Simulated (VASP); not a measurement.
# K3BrCl2 (P-3m1) in VASP: a series of runs

The runs below take K3BrCl2 through single point, with PBEsol.

Program: VASP 6.6.1. These are calculated values, not measurements. Logs are shortened: lines on timing, memory, paths and dates and some standing lists are left out, and cuts for length are marked.

## (1) The cell of the first run

The structure is trigonal, space group P-3m1 (No. 164). The conventional cell has a = 4.398 Å, b = 4.398 Å, c = 10.787 Å, α = 90.00°, β = 90.00°, γ = 120.00°. Within 4.1 Å of K (site symmetry -3m) lie 6 Cl at 3.08 Å. K (site symmetry 3m) has 3 Cl at 3.08 Å and 3 Br at 3.18 Å within 4.1 Å. Br (site symmetry -3m) has 6 K at 3.18 Å within 4.2 Å. Within 4.1 Å of Cl (site symmetry 3m) lie 6 K at 3.08 Å.

## (2) Single point, PBEsol

File INCAR:

```
PREC = Accurate
ENCUT = 520
EDIFF = 1E-6
ISMEAR = 0
SIGMA = 0.01
LREAL = F
LASPH = T
NELM = 60
ALGO = Normal
ISIF = 2
LWAVE = F
LCHARG = F
GGA = PS
NBANDS = 33
```

File KPOINTS:

```
regular mesh
0
Gamma
  6 6 2
```

File POSCAR:

```
K3BrCl2
1.0
    4.3976731981      0.0000000000      0.0000000000
   -2.1988365990      3.8084963937      0.0000000000
    0.0000000000      0.0000000000     10.7873065437
K Br Cl
3 1 2
Direct
    0.0000000000      0.0000000000      0.5000000000
    0.3333333333      0.6666666667      0.1769820000
    0.6666666667      0.3333333333      0.8230180000
    0.0000000000      0.0000000000      0.0000000000
    0.3333333333      0.6666666667      0.6616930000
    0.6666666667      0.3333333333      0.3383070000
```

Potentials or basis: VASP PAW PBE potentials, release 64 (K_sv, Br, Cl).

Command:

```bash
$ cat potpaw_PBE.64/K_sv/POTCAR potpaw_PBE.64/Br/POTCAR potpaw_PBE.64/Cl/POTCAR > POTCAR
$ mpirun -np 1 vasp_std > vasp.out
```

OUTCAR:

```text
PREC = Accurate
   ENCUT = 520
   EDIFF = 1E-6
   ISMEAR = 0
   LREAL = F
   LASPH = T
   NELM = 60
   ISIF = 2
   GGA = PS

 ion  position               nearest neighbor table
   1  0.000  0.000  0.500-   5 3.08   6 3.08   6 3.08   5 3.08   6 3.08   5 3.08
   2  0.333  0.667  0.177-   6 3.08   6 3.08   6 3.08   4 3.18   4 3.18   4 3.18
   3  0.667  0.333  0.823-   5 3.08   5 3.08   5 3.08   4 3.18   4 3.18   4 3.18
   4  0.000  0.000  0.000-   2 3.18   3 3.18   3 3.18   2 3.18   3 3.18   2 3.18
   5  0.333  0.667  0.662-   3 3.08   3 3.08   3 3.08   1 3.08   1 3.08   1 3.08
   6  0.667  0.333  0.338-   2 3.08   2 3.08   2 3.08   1 3.08   1 3.08   1 3.08

  LATTYP: Found a hexagonal cell.
 ALAT       =     4.3976731981
 C/A-ratio  =     2.4529577478

  Lattice vectors:

 A1 = (   4.3976731981,   0.0000000000,   0.0000000000)
 A2 = (  -2.1988365990,   3.8084963937,   0.0000000000)
 A3 = (   0.0000000000,   0.0000000000,  10.7873065437)

Analysis of symmetry for initial positions (statically):
=====================================================================
 Subroutine PRICEL returns:
 Original cell was already a primitive cell.

 Routine SETGRP: Setting up the symmetry group for a
 hexagonal supercell.

 Subroutine GETGRP returns: Found 12 space group operations
 (whereof 12 operations were pure point group operations)
 out of a pool of 24 trial point group operations.

The static configuration has the point symmetry D_3d.

Analysis of symmetry for dynamics (positions and initial velocities):
=====================================================================
 Subroutine PRICEL returns:
 Original cell was already a primitive cell.

 Routine SETGRP: Setting up the symmetry group for a
 hexagonal supercell.

 Subroutine GETGRP returns: Found 12 space group operations
 (whereof 12 operations were pure point group operations)
 out of a pool of 24 trial point group operations.

The dynamic configuration has the point symmetry D_3d.

 Subroutine INISYM returns: Found 12 space group operations
 (whereof 12 operations are pure point group operations),
 and found     1 'primitive' translations

----------------------------------------------------------------------------------------

                                     Primitive cell

  volume of cell :     180.6714

  direct lattice vectors                    reciprocal lattice vectors
     4.397673198  0.000000000  0.000000000     0.227392977  0.131285407  0.000000000
    -2.198836599  3.808496394  0.000000000     0.000000000  0.262570814  0.000000000
     0.000000000  0.000000000 10.787306544     0.000000000  0.000000000  0.092701547

  length of vectors
     4.397673198  4.397672927 10.787306544     0.262570798  0.262570814  0.092701547

  position of ions in fractional coordinates (direct lattice)
     0.000000000  0.000000000  0.500000000
     0.333333333  0.666666667  0.176982000
     0.666666667  0.333333333  0.823018000
     0.000000000  0.000000000  0.000000000
     0.333333333  0.666666667  0.661693000
     0.666666667  0.333333333  0.338307000

  ion indices of the primitive-cell ions
   primitive index   ion index
                 1           1
                 2           2
                 3           3
                 4           4
                 5           5
                 6           6

----------------------------------------------------------------------------------------

 KPOINTS: regular mesh

Automatic generation of k-mesh.
 Grid dimensions read from file:
 generate k-points for:    6    6    2

 Generating k-lattice:

  Cartesian coordinates                     Fractional coordinates (reciprocal lattice)
     0.037898829  0.021880901  0.000000000     0.166666667  0.000000000  0.000000000
     0.000000000  0.043761802  0.000000000     0.000000000  0.166666667  0.000000000
     0.000000000  0.000000000  0.046350773     0.000000000  0.000000000  0.500000000

  Length of vectors
     0.043761800  0.043761802  0.046350773

  Shift w.r.t. Gamma in fractional coordinates (k-lattice)
     0.000000000  0.000000000  0.000000000

 Subroutine IBZKPT returns following result:
 ===========================================

 Found     14 irreducible k-points:

 Following reciprocal coordinates:
            Coordinates               Weight
  0.000000  0.000000  0.000000      1.000000
  0.166667 -0.000000  0.000000      6.000000
  0.333333 -0.000000  0.000000      6.000000
  0.500000 -0.000000  0.000000      3.000000
  0.166667  0.166667  0.000000      6.000000
  0.333333  0.166667  0.000000     12.000000
  0.333333  0.333333  0.000000      2.000000
  0.000000  0.000000  0.500000      1.000000
  0.166667 -0.000000  0.500000      6.000000
  0.333333 -0.000000  0.500000      6.000000
  0.500000 -0.000000  0.500000      3.000000
  0.166667  0.166667  0.500000      6.000000
  0.333333  0.166667  0.500000     12.000000
  0.333333  0.333333  0.500000      2.000000
   k-points           NKPTS =     14   k-points in BZ     NKDIM =     14   number of bands    NBANDS=     33
   number of dos      NEDOS =    301   number of ions     NIONS =      6
   total plane-waves  NPLWV = 103680
   dimension x,y,z NGX =    36 NGY =   36 NGZ =   80
   dimension x,y,z NGXF=    72 NGYF=   72 NGZF=  160
   ions per type =               3   1   2
   NGX,Y,Z   is equivalent  to a cutoff of  13.61, 13.61, 12.33 a.u.
   NGXF,Y,Z  is equivalent  to a cutoff of  27.22, 27.22, 24.66 a.u.
 SYSTEM =  unknown system
   PREC   = accura    normal or accurate (medium, high low for compatibility)
   ISTART =      0    job   : 0-new  1-cont  2-samecut
   ICHARG =      2    charge: 1-file 2-atom 10-const
   ISPIN  =      1    spin polarized calculation?
   LNONCOLLINEAR =      F non collinear calculations
   LSORBIT =      F    spin-orbit coupling
   LASPH  =      T    aspherical Exc in radial PAW
   ENCUT  =  520.0 eV  38.22 Ry    6.18 a.u.   8.18  8.18 20.06*2*pi/ulx,y,z
   NELM   =     60;   NELMIN=  2; NELMDL= -5     # of ELM steps
   EDIFF  = 0.1E-05   stopping-criterion for ELM
   LREAL  =      F    real-space projection
[... 7 lines left out ...]
   TEBEG  =    0.0;   TEEND  =   0.0 temperature during run
   PSTRESS=    0.0 pullay stress
   NELECT =      48.0000    total number of electrons
   NUPDOWN=      -1.0000    fix difference up-down
   EMIN   =  10.00;   EMAX   =-10.00  energy-range for DOS
   EFERMI =   0.00;   METHOD = LEGACY
   ISMEAR =     0;   SIGMA  =   0.01  broadening in eV -4-tet -1-fermi 0-gaus
   EFERMI_NEDOS =   21; number of points for ismear=-14 and -15
   IALGO  =     38    algorithm
   IMIX   =      4    mixing-type and parameters
     AMIX     =   0.40;   BMIX     =  1.00
     AMIX_MAG =   1.60;   BMIX_MAG =  1.00
  volume/ion in A,a.u.               =      30.11       203.21
  Fermi-wavevector in a.u.,A,eV,Ry     =   1.052427  1.988799 15.069854  1.107603
  Thomas-Fermi vector in A             =   2.187509
   LORBIT       =      0    0 simple, 1 ext, 2 COOP (PROOUT), +10 PAW based schemes
   GGA     = PS    functional components
   LHFCALC =     F    Hartree Fock is set to
   AEXX    =    0.0000 exact exchange contribution
   IVDW    =     0    specifies the selected vdW correction
   LEPSILON=     F    determine dielectric tensor
   LRPA    =     F    only Hartree local field effects (RPA)
 non-spin polarized calculation
 Gauss-broadening in eV      SIGMA  =   0.01
  energy-cutoff  :      520.00
  volume of cell :      180.67
 maximum number of plane-waves:      4907
 NGX is ok and might be reduce to    36
   NGX = 17   NGY = 17   NGZ = 41

 number of electron      48.0000000 magnetization

 Free energy of the ion-electron system (eV)
  ---------------------------------------------------
  ext. energy  EPLUGINS =         0.00000000
  ---------------------------------------------------
  free energy    TOTEN  =       -20.44615096 eV

  energy without entropy =      -20.44615096  energy(sigma->0) =      -20.44615096

 E-fermi :  -1.2041     XC(G=0):  -8.0210

 val. band max:       -1.2491473636   @ k =   0.0000   0.0000   0.0000
 cond. band min:       3.4782391510   @ k =   0.0000   0.0000   0.0000
 fundamental gap:      4.7273865146
 Fermi energy:        -1.2040586559

 k-point     1 :       0.0000    0.0000    0.0000
  band No.  band energies     occupation
      1     -28.6196      2.00000
      2     -28.5795      2.00000
      3     -28.5760      2.00000
      4     -14.0467      2.00000
      5     -13.9732      2.00000
      6     -13.7195      2.00000
[... 25 lines left out ...]
     32       6.7178      0.00000
     33       7.4333      0.00000

 k-point     2 :       0.1667   -0.0000    0.0000
  band No.  band energies     occupation
      1     -28.6171      2.00000
      2     -28.5772      2.00000
      3     -28.5741      2.00000
      4     -14.0124      2.00000
      5     -13.9726      2.00000
      6     -13.7237      2.00000
[... 25 lines left out ...]
     32       6.9340      0.00000
     33       7.6888      0.00000

 k-point     3 :       0.3333   -0.0000    0.0000
  band No.  band energies     occupation
      1     -28.6122      2.00000
      2     -28.5724      2.00000
      3     -28.5703      2.00000
      4     -14.0213      2.00000
      5     -13.9362      2.00000
      6     -13.6644      2.00000
[... 25 lines left out ...]
     32       8.0443      0.00000
     33       8.1042      0.00000

 k-point     4 :       0.5000   -0.0000    0.0000
  band No.  band energies     occupation
      1     -28.6097      2.00000
      2     -28.5699      2.00000
      3     -28.5686      2.00000
      4     -14.0420      2.00000
      5     -13.9223      2.00000
      6     -13.5967      2.00000
[... 25 lines left out ...]
     32       8.4537      0.00000
     33       8.5178      0.00000

 k-point     5 :       0.1667    0.1667    0.0000
  band No.  band energies     occupation
      1     -28.6134      2.00000
      2     -28.5736      2.00000
      3     -28.5712      2.00000
      4     -13.9930      2.00000
      5     -13.9599      2.00000
      6     -13.6969      2.00000
[... 25 lines left out ...]
     32       7.8540      0.00000
     33       8.0663      0.00000

 k-point     6 :       0.3333    0.1667    0.0000
  band No.  band energies     occupation
      1     -28.6097      2.00000
      2     -28.5699      2.00000
      3     -28.5686      2.00000
      4     -14.0119      2.00000
      5     -13.9230      2.00000
      6     -13.6413      2.00000
[... 25 lines left out ...]
     32       8.1642      0.00000
     33       8.2871      0.00000

 k-point     7 :       0.3333    0.3333    0.0000
  band No.  band energies     occupation
      1     -28.6085      2.00000
      2     -28.5682      2.00000
      3     -28.5682      2.00000
      4     -13.9547      2.00000
      5     -13.9547      2.00000
      6     -13.6500      2.00000
[... 25 lines left out ...]
     32       7.9689      0.00000
     33       8.1692      0.00000

 k-point     8 :       0.0000    0.0000    0.5000
  band No.  band energies     occupation
      1     -28.6195      2.00000
      2     -28.5804      2.00000
      3     -28.5751      2.00000
      4     -14.0609      2.00000
      5     -13.9496      2.00000
      6     -13.7302      2.00000
[... 25 lines left out ...]
     32       6.9031      0.00000
     33       6.9046      0.00000

 k-point     9 :       0.1667   -0.0000    0.5000
  band No.  band energies     occupation
      1     -28.6171      2.00000
      2     -28.5779      2.00000
      3     -28.5734      2.00000
      4     -14.0149      2.00000
      5     -13.9694      2.00000
      6     -13.7246      2.00000
[... 25 lines left out ...]
     32       7.3904      0.00000
     33       7.5717      0.00000

 k-point    10 :       0.3333   -0.0000    0.5000
  band No.  band energies     occupation
      1     -28.6122      2.00000
      2     -28.5727      2.00000
      3     -28.5701      2.00000
      4     -14.0322      2.00000
      5     -13.9192      2.00000
      6     -13.6709      2.00000
[... 25 lines left out ...]
     32       7.8819      0.00000
     33       8.1426      0.00000

 k-point    11 :       0.5000   -0.0000    0.5000
  band No.  band energies     occupation
      1     -28.6097      2.00000
      2     -28.5698      2.00000
      3     -28.5687      2.00000
      4     -14.0654      2.00000
      5     -13.8753      2.00000
      6     -13.6258      2.00000
[... 25 lines left out ...]
     32       8.3345      0.00000
     33       8.6045      0.00000

 k-point    12 :       0.1667    0.1667    0.5000
  band No.  band energies     occupation
      1     -28.6134      2.00000
      2     -28.5740      2.00000
      3     -28.5709      2.00000
      4     -13.9930      2.00000
      5     -13.9602      2.00000
      6     -13.6963      2.00000
[... 25 lines left out ...]
     32       8.0056      0.00000
     33       8.1112      0.00000

 k-point    13 :       0.3333    0.1667    0.5000
  band No.  band energies     occupation
      1     -28.6097      2.00000
      2     -28.5699      2.00000
      3     -28.5686      2.00000
      4     -14.0202      2.00000
      5     -13.9107      2.00000
      6     -13.6455      2.00000
[... 25 lines left out ...]
     32       8.1715      0.00000
     33       8.5101      0.00000

 k-point    14 :       0.3333    0.3333    0.5000
  band No.  band energies     occupation
      1     -28.6085      2.00000
      2     -28.5682      2.00000
      3     -28.5682      2.00000
      4     -13.9548      2.00000
      5     -13.9548      2.00000
      6     -13.6502      2.00000
[... 25 lines left out ...]
     32       8.0006      0.00000
     33       8.2838      0.00000

------------------------ aborting loop because EDIFF is reached ----------------------------------------

  FORCE on cell =-STRESS in cart. coord.  units (eV):
  Direction    XX          YY          ZZ          XY          YZ          ZX
  --------------------------------------------------------------------------------------
  -------------------------------------------------------------------------------------
  Total        1.4011229      1.4011227      1.4160712      0.0000000     -0.0000000     -0.0000000
  in kB       12.4250258     12.4250238     12.5575853      0.0000000     -0.0000000     -0.0000000
  external PRESSURE =      12.4692116 kB  Pullay stress =       0.0000000 kB

 VOLUME and BASIS-vectors are now :
 -----------------------------------------------------------------------------
  energy-cutoff  :      520.00
  volume of cell :      180.67
      direct lattice vectors                 reciprocal lattice vectors
     4.397673198  0.000000000  0.000000000     0.227392977  0.131285407  0.000000000
    -2.198836599  3.808496394  0.000000000     0.000000000  0.262570814  0.000000000
     0.000000000  0.000000000 10.787306544     0.000000000  0.000000000  0.092701547

 POSITION                                       TOTAL-FORCE (eV/Angst)
 -----------------------------------------------------------------------------------
      0.00000      0.00000      5.39365         0.000000      0.000000     -0.000000
     -0.00000      2.53900      1.90916         0.000000      0.000000      0.025455
      2.19884      1.26950      8.87815         0.000000     -0.000000     -0.025455
      0.00000      0.00000      0.00000         0.000000      0.000000     -0.000000
     -0.00000      2.53900      7.13789        -0.000000     -0.000000     -0.006814
      2.19884      1.26950      3.64942         0.000000      0.000000      0.006814
 -----------------------------------------------------------------------------------
    total drift:                                0.000000     -0.000000      0.000000

  FREE ENERGIE OF THE ION-ELECTRON SYSTEM (eV)
  ---------------------------------------------------
  free  energy   TOTEN  =       -20.4461509614 eV

  energy  without entropy=      -20.4461509614  energy(sigma->0) =      -20.44615096
```

Run time: 2.5 min. Hardware: 1 thread of Intel Xeon 8481C, shared host; peak memory 0.34 GiB.

What came out:

| Item | Value |
| --- | --- |
| Free energy | -20.4462 eV |
| Pressure | 1.2 GPa |
| Largest force | 0.025 eV/Å |
| Band gap on the k mesh | 4.73 eV |

Forces on the atoms (eV/Å):
```
K    0.000  0.000  0.000
K    0.000  0.000  0.025
K    0.000  0.000 -0.025
Br   0.000  0.000  0.000
Cl   0.000  0.000 -0.007
Cl   0.000  0.000  0.007
```

Levels at points of the mesh, in eV from the valence-band top:
| k point | band 20 | band 21 | band 22 | band 23 | band 24 | band 25 | band 26 | band 27 | band 28 | band 29 |
| --- | --- | --- | --- | --- | --- | --- | --- | --- | --- | --- |
| (0.00, 0.00, 0.00) | -0.64 | -0.64 | -0.26 | 0.00 | 0.00 | 4.73 | 6.53 | 6.67 | 7.59 | 7.76 |
| (0.50, 0.00, 0.00) | -0.85 | -0.79 | -0.70 | -0.43 | -0.23 | 5.78 | 6.99 | 7.13 | 7.78 | 7.95 |
| (0.00, 0.00, 0.50) | -0.61 | -0.61 | -0.54 | -0.01 | -0.01 | 5.40 | 5.46 | 6.95 | 7.45 | 7.80 |
| (0.50, 0.00, 0.50) | -0.85 | -0.78 | -0.78 | -0.47 | -0.23 | 6.23 | 6.31 | 6.99 | 7.84 | 8.09 |

Caveat: the PAW data sets were made with another functional, which shifts forces and pressure a little.

[end of part 1 of 2]
